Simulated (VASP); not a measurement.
# TaCu2N2 in VASP: reference runs

How does TaCu2N2 come out in PBE? The cell is run as given.

Everything below comes from runs of VASP 6.6.1. Logs are shortened: lines on timing, memory, paths and dates and some standing lists are left out, and cuts for length are marked.

## (1) The cell of the first run

The cell holds a slab with vacuum, 5 atoms: a = 3.136 Å, b = 3.136 Å, c = 20.813 Å, α = 90.00°, β = 90.00°, γ = 120.00°.

## (2) Single point, PBE (the (0 0 1) slab of TaCuN2, cut from the database cell, not relaxed)

Contents of INCAR:

```
ALGO = Normal
DIPOL = 0.5 0.5 0.500
EDIFF = 1E-7
ENCUT = 520
GGA = PE
IDIPOL = 3
ISIF = 2
ISMEAR = -1
LASPH = True
LCHARG = False
LDIPOL = True
LREAL = False
LWAVE = False
NBANDS = 30
NELM = 100
PREC = Accurate
SIGMA = 0.05
```

Contents of KPOINTS:

```
k-points
0
Gamma
  10 10 1
```

Contents of POSCAR:

```
TaCu2N2
1.0
    3.1360018766      0.0000000000      0.0000000000
   -1.5680009383      2.7158572914      0.0000000000
    0.0000000000      0.0000000000     20.8126700000
Cu N Ta
2 2 1
Direct
    0.6666666667      0.3333333333      0.3603574169
    0.3333333333      0.6666666667      0.6396425831
    0.6666666667      0.3333333333      0.4600622212
    0.3333333333      0.6666666667      0.5399377788
    0.0000000000      0.0000000000      0.5000000000
```

Potentials or basis: VASP PAW PBE potentials, release 64 (Cu, N, Ta_pv).

Command:

```
$ cat potpaw_PBE.64/Cu/POTCAR potpaw_PBE.64/N/POTCAR potpaw_PBE.64/Ta_pv/POTCAR > POTCAR
$ mpirun -np 1 vasp_std > vasp.out
```

OUTCAR:

```text
EDIFF = 1E-7
   ENCUT = 520
   GGA = PE
   ISIF = 2
   ISMEAR = -1
   LASPH = True
   LREAL = False
   NELM = 100
   PREC = Accurate

 ion  position               nearest neighbor table
   1  0.667  0.333  0.360-   3 2.08
   2  0.333  0.667  0.640-   4 2.08
   3  0.667  0.333  0.460-   5 1.99   5 1.99   5 1.99   1 2.08
   4  0.333  0.667  0.540-   5 1.99   5 1.99   5 1.99   2 2.08
   5  0.000  0.000  0.500-   3 1.99   4 1.99   4 1.99   3 1.99   3 1.99   4 1.99

  LATTYP: Found a hexagonal cell.
 ALAT       =     3.1360018766
 C/A-ratio  =     6.6366892684

  Lattice vectors:

 A1 = (   3.1360018766,   0.0000000000,   0.0000000000)
 A2 = (  -1.5680009383,   2.7158572914,   0.0000000000)
 A3 = (   0.0000000000,   0.0000000000,  20.8126700000)

Analysis of symmetry for initial positions (statically):
=====================================================================
 Subroutine PRICEL returns:
 Original cell was already a primitive cell.

 Routine SETGRP: Setting up the symmetry group for a
 hexagonal supercell.

 Subroutine GETGRP returns: Found 12 space group operations
 (whereof 12 operations were pure point group operations)
 out of a pool of 24 trial point group operations.

The static configuration has the point symmetry D_3d.

Analysis of symmetry for dynamics (positions and initial velocities):
=====================================================================
 Subroutine PRICEL returns:
 Original cell was already a primitive cell.

 Routine SETGRP: Setting up the symmetry group for a
 hexagonal supercell.

 Subroutine GETGRP returns: Found 12 space group operations
 (whereof 12 operations were pure point group operations)
 out of a pool of 24 trial point group operations.

The dynamic configuration has the point symmetry D_3d.

 Subroutine INISYM returns: Found 12 space group operations
 (whereof 12 operations are pure point group operations),
 and found     1 'primitive' translations

----------------------------------------------------------------------------------------

                                     Primitive cell

  volume of cell :     177.2601

  direct lattice vectors                    reciprocal lattice vectors
     3.136001877  0.000000000  0.000000000     0.318877360  0.184103930  0.000000000
    -1.568000938  2.715857291  0.000000000     0.000000000  0.368207860  0.000000000
     0.000000000  0.000000000 20.812670000     0.000000000  0.000000000  0.048047656

  length of vectors
     3.136001877  3.136001877 20.812670000     0.368207860  0.368207860  0.048047656

  position of ions in fractional coordinates (direct lattice)
     0.666666667  0.333333333  0.360357417
     0.333333333  0.666666667  0.639642583
     0.666666667  0.333333333  0.460062221
     0.333333333  0.666666667  0.539937779
     0.000000000  0.000000000  0.500000000

  ion indices of the primitive-cell ions
   primitive index   ion index
                 1           1
                 2           2
                 3           3
                 4           4
                 5           5

----------------------------------------------------------------------------------------

 KPOINTS: k-points

Automatic generation of k-mesh.
 Grid dimensions read from file:
 generate k-points for:   10   10    1

 Generating k-lattice:

  Cartesian coordinates                     Fractional coordinates (reciprocal lattice)
     0.031887736  0.018410393  0.000000000     0.100000000  0.000000000  0.000000000
     0.000000000  0.036820786  0.000000000     0.000000000  0.100000000  0.000000000
     0.000000000  0.000000000  0.048047656     0.000000000  0.000000000  1.000000000

  Length of vectors
     0.036820786  0.036820786  0.048047656

  Shift w.r.t. Gamma in fractional coordinates (k-lattice)
     0.000000000  0.000000000  0.000000000

 Subroutine IBZKPT returns following result:
 ===========================================

 Found     14 irreducible k-points:

 Following reciprocal coordinates:
            Coordinates               Weight
  0.000000  0.000000  0.000000      1.000000
  0.100000  0.000000  0.000000      6.000000
  0.200000  0.000000  0.000000      6.000000
  0.300000  0.000000  0.000000      6.000000
  0.400000  0.000000  0.000000      6.000000
  0.500000  0.000000  0.000000      3.000000
  0.100000  0.100000  0.000000      6.000000
  0.200000  0.100000  0.000000     12.000000
  0.300000  0.100000  0.000000     12.000000
  0.400000  0.100000  0.000000     12.000000
  0.200000  0.200000  0.000000      6.000000
  0.300000  0.200000  0.000000     12.000000
  0.400000  0.200000  0.000000      6.000000
  0.300000  0.300000  0.000000      6.000000
   k-points           NKPTS =     14   k-points in BZ     NKDIM =     14   number of bands    NBANDS=     30
   number of dos      NEDOS =    301   number of ions     NIONS =      5
   total plane-waves  NPLWV =  92160
   dimension x,y,z NGX =    24 NGY =   24 NGZ =  160
   dimension x,y,z NGXF=    48 NGYF=   48 NGZF=  320
   ions per type =               2   2   1
   NGX,Y,Z   is equivalent  to a cutoff of  12.72, 12.72, 12.78 a.u.
   NGXF,Y,Z  is equivalent  to a cutoff of  25.45, 25.45, 25.56 a.u.
 SYSTEM =  unknown system
   PREC   = accura    normal or accurate (medium, high low for compatibility)
   ISTART =      0    job   : 0-new  1-cont  2-samecut
   ICHARG =      2    charge: 1-file 2-atom 10-const
   ISPIN  =      1    spin polarized calculation?
   LNONCOLLINEAR =      F non collinear calculations
   LSORBIT =      F    spin-orbit coupling
   LASPH  =      T    aspherical Exc in radial PAW
   ENCUT  =  520.0 eV  38.22 Ry    6.18 a.u.   5.83  5.83 38.70*2*pi/ulx,y,z
   NELM   =    100;   NELMIN=  2; NELMDL= -5     # of ELM steps
   EDIFF  = 0.1E-06   stopping-criterion for ELM
   LREAL  =      F    real-space projection
   EDIFFG = 0.1E-05   stopping-criterion for IOM
   NSW    =      0    number of steps for IOM
   IBRION =     -1    ionic relax: 0-MD 1-quasi-New 2-CG
   NFREE  =      0    steps in history (QN), initial steepest desc. (CG)
   ISIF   =      2    stress and relaxation
   ISYM   =      2    0-nonsym 1-usesym 2-fastsym
   POTIM  = 0.5000    time-step for ionic-motion
   TEBEG  =    0.0;   TEEND  =   0.0 temperature during run
   PSTRESS=    0.0 pullay stress
   NELECT =      43.0000    total number of electrons
   NUPDOWN=      -1.0000    fix difference up-down
   EMIN   =  10.00;   EMAX   =-10.00  energy-range for DOS
   EFERMI =   0.00;   METHOD = LEGACY
   ISMEAR =    -1;   SIGMA  =   0.05  broadening in eV -4-tet -1-fermi 0-gaus
   EFERMI_NEDOS =   21; number of points for ismear=-14 and -15
   IALGO  =     38    algorithm
   IMIX   =      4    mixing-type and parameters
     AMIX     =   0.40;   BMIX     =  1.00
     AMIX_MAG =   1.60;   BMIX_MAG =  1.00
  volume/ion in A,a.u.               =      35.45       239.24
  Fermi-wavevector in a.u.,A,eV,Ry     =   1.021004  1.929417 14.183372  1.042448
  Thomas-Fermi vector in A             =   2.154604
   LORBIT       =      0    0 simple, 1 ext, 2 COOP (PROOUT), +10 PAW based schemes
   GGA     = PE    functional components
   LHFCALC =     F    Hartree Fock is set to
   AEXX    =    0.0000 exact exchange contribution
   IVDW    =     0    specifies the selected vdW correction
   LEPSILON=     F    determine dielectric tensor
   LRPA    =     F    only Hartree local field effects (RPA)
 non-spin polarized calculation
  energy-cutoff  :      520.00
  volume of cell :      177.26
 maximum number of plane-waves:      4802
 NGX is ok and might be reduce to    24
   NGX = 11   NGY = 11   NGZ = 77

 number of electron      42.9999971 magnetization

 dipolmoment           0.000000      0.000000     -0.000000 electrons x Angstroem

 Free energy of the ion-electron system (eV)
  ---------------------------------------------------
  ext. energy  EPLUGINS =         0.00000000
  ---------------------------------------------------
  free energy    TOTEN  =       -34.04432626 eV

  energy without entropy =      -34.02713134  energy(sigma->0) =      -34.03572880

 E-fermi :  -1.0967     XC(G=0):  -5.0679

 val. band max:       -1.0991242538   @ k =   0.3000   0.0000   0.0000
 cond. band min:      -0.9467957035   @ k =   0.3000   0.0000   0.0000
 fundamental gap:      0.1523285503
 Fermi energy:        -1.0967435744

 k-point     1 :       0.0000    0.0000    0.0000
  band No.  band energies     occupation
      1     -36.0823      2.00000
      2     -35.7769      2.00000
      3     -35.7769      2.00000
      4     -17.9925      2.00000
      5     -14.0449      2.00000
      6      -7.8590      2.00000
[... 22 lines left out ...]
     29       3.9455      0.00000
     30       4.7824      0.00000

 k-point     2 :       0.1000    0.0000    0.0000
  band No.  band energies     occupation
      1     -36.0705      2.00000
      2     -35.8553      2.00000
      3     -35.7930      2.00000
      4     -17.7434      2.00000
      5     -14.2567      2.00000
      6      -7.7520      2.00000
[... 22 lines left out ...]
     29       4.1467      0.00000
     30       4.9489      0.00000

 k-point     3 :       0.2000    0.0000    0.0000
  band No.  band energies     occupation
      1     -36.0587      2.00000
      2     -36.0355      2.00000
      3     -35.8349      2.00000
      4     -17.0887      2.00000
      5     -14.7285      2.00000
      6      -7.7045      2.00000
[... 352 lines left out ...]
     29       5.5523      0.00000
     30       5.9254      0.00000

 k-point    14 :       0.3000    0.3000    0.0000
  band No.  band energies     occupation
      1     -36.3729      2.00000
      2     -36.2249      2.00000
      3     -35.9437      2.00000
      4     -15.4102      2.00000
      5     -15.1243      2.00000
      6      -6.9383      2.00000
[... 22 lines left out ...]
     29       3.8927      0.00000
     30       4.2897      0.00000

------------------------ aborting loop because EDIFF is reached ----------------------------------------

 vacuum level on the upper side and lower side of the slab       (xc-potential included)        -0.005        -0.005

  FORCE on cell =-STRESS in cart. coord.  units (eV):
  Direction    XX          YY          ZZ          XY          YZ          ZX
  --------------------------------------------------------------------------------------
  -------------------------------------------------------------------------------------
  Total        6.9937447      6.9937447      5.3168402      0.0000000      0.0000000      0.0000000
  in kB       63.2134217     63.2134217     48.0566098      0.0000000      0.0000000      0.0000000
  external PRESSURE =      58.1611511 kB  Pullay stress =       0.0000000 kB

 VOLUME and BASIS-vectors are now :
 -----------------------------------------------------------------------------
  energy-cutoff  :      520.00
  volume of cell :      177.26
      direct lattice vectors                 reciprocal lattice vectors
     3.136001877  0.000000000  0.000000000     0.318877360  0.184103930  0.000000000
    -1.568000938  2.715857291  0.000000000     0.000000000  0.368207860  0.000000000
     0.000000000  0.000000000 20.812670000     0.000000000  0.000000000  0.048047656

 POSITION                                       TOTAL-FORCE (eV/Angst)
 -----------------------------------------------------------------------------------
      1.56800      0.90529      7.50000         0.000000      0.000000      0.820570
     -0.00000      1.81057     13.31267        -0.000000      0.000000     -0.820570
      1.56800      0.90529      9.57512        -0.000000      0.000000     -6.100096
     -0.00000      1.81057     11.23755         0.000000     -0.000000      6.100096
      0.00000      0.00000     10.40634        -0.000000      0.000000      0.000000
 -----------------------------------------------------------------------------------
    total drift:                                0.000000     -0.000000      0.000000

  FREE ENERGIE OF THE ION-ELECTRON SYSTEM (eV)
  ---------------------------------------------------
  free  energy   TOTEN  =       -34.0443262639 eV

  energy  without entropy=      -34.0271313385  energy(sigma->0) =      -34.03572880

 vacuum level on the upper side and lower side of the slab         3.539         3.539
```

Wall time 2.3 min (1 thread of Intel Xeon Platinum 8259CL at 2.50GHz (Skylake/Cascade Lake), shared host); peak memory 0.32 GiB.

Results:

```yaml
Free_energy: -34.0443 eV
Largest_force: 6.100 eV/Å
Band_gap_on_the_k_mesh: none (metal or under the smearing width)
```

Forces on the atoms (eV/Å):
```
Cu   0.000  0.000  0.821
Cu   0.000  0.000 -0.821
N    0.000  0.000 -6.100
N    0.000  0.000  6.100
Ta   0.000  0.000  0.000
```

Levels at points of the mesh, in eV from the Fermi level:
| k point | band 18 | band 19 | band 20 | band 21 | band 22 | band 23 | band 24 | band 25 |
| --- | --- | --- | --- | --- | --- | --- | --- | --- |
| (0.00, 0.00, 0.00) | -1.49 | -1.49 | -1.02 | -0.48 | -0.29 | -0.29 | 1.62 | 1.62 |
| (0.50, 0.00, 0.00) | -1.28 | -1.25 | -1.11 | -0.64 | 1.24 | 2.16 | 2.60 | 3.02 |

Caveat: the run has no spin polarisation.
